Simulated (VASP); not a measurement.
# ZnSe: single point with PBEsol

**Measured values to compare with.**

“Alloy Disordering Effects on the Thermal Conductivity and Energy Gap Temperature Dependence of Cd1−xZnxSe Ternary Crystals Grown by the Bridgman Method”, 2023, pmc:10253836 reports, for a bulk crystal of ZnSe at 300 K: band gap 2.695 ± 0.003 eV (an exciton energy, a little under the gap).

The system is ZnSe.

```
Zn Se
1.0
     0.00000    2.81660    2.81660
     2.81660    0.00000    2.81660
     2.81660    2.81660    0.00000
Zn Se
1 1
Cartesian
  0.0000 0.0000 0.0000
  4.2249 4.2249 4.2249
```

```
Program             : VASP 6.6.1
Task                : single point
Functional          : PBEsol
Potentials or basis : VASP PAW PBE potentials, release 64 (Zn, Se)
Cutoff              : 520 eV
k mesh              : 8 × 8 × 8
Occupations         : gaussian, width 0.02 eV
Spin                : no spin polarisation
```

```
Pressure               : 0.3 GPa
Band gap on the k mesh : 1.24 eV, direct
```

Levels at points of the mesh, in eV from the valence-band top:
```
           k point  band 6  band 7  band 8  band 9  band 10  band 11  band 12  band 13
(0.00, 0.00, 0.00)   -6.24    0.00    0.00    0.00     1.24     5.73     5.73     5.73
(0.50, 0.00, 0.00)   -6.07   -5.40   -0.90   -0.90     2.48     6.30     6.30     8.45
(0.50, 0.50, 0.00)   -6.05   -4.87   -2.28   -2.28     2.80     3.37    10.74    11.30
```

Run time: 38 s on 1 thread of Intel(R) Xeon(R) Platinum 8259CL CPU @ 2.50GHz (Skylake/Cascade Lake), with other jobs on the host, peak memory 0.17 GiB.

Against the measured gap of ZnSe, 2.695 eV (an exciton energy, a little under the gap; 300 K; “Alloy Disordering Effects on the Thermal Conductivity and Energy Gap Temperature Dependence of Cd1−xZnxSe Ternary Crystals Grown by the Bridgman Method”, 2023, pmc:10253836), the calculated 1.24 eV is off by -1.45 eV. So large a miss can be the level of theory's own, or it may mean another phase, state or a wrong row. Spin-orbit coupling on Se is left out. The value is that of PBEsol, without temperature or zero-point motion. Semilocal functionals fall short of measured gaps as a rule.

Caveat: the PAW data sets were made with another functional, which shifts forces and pressure a little.
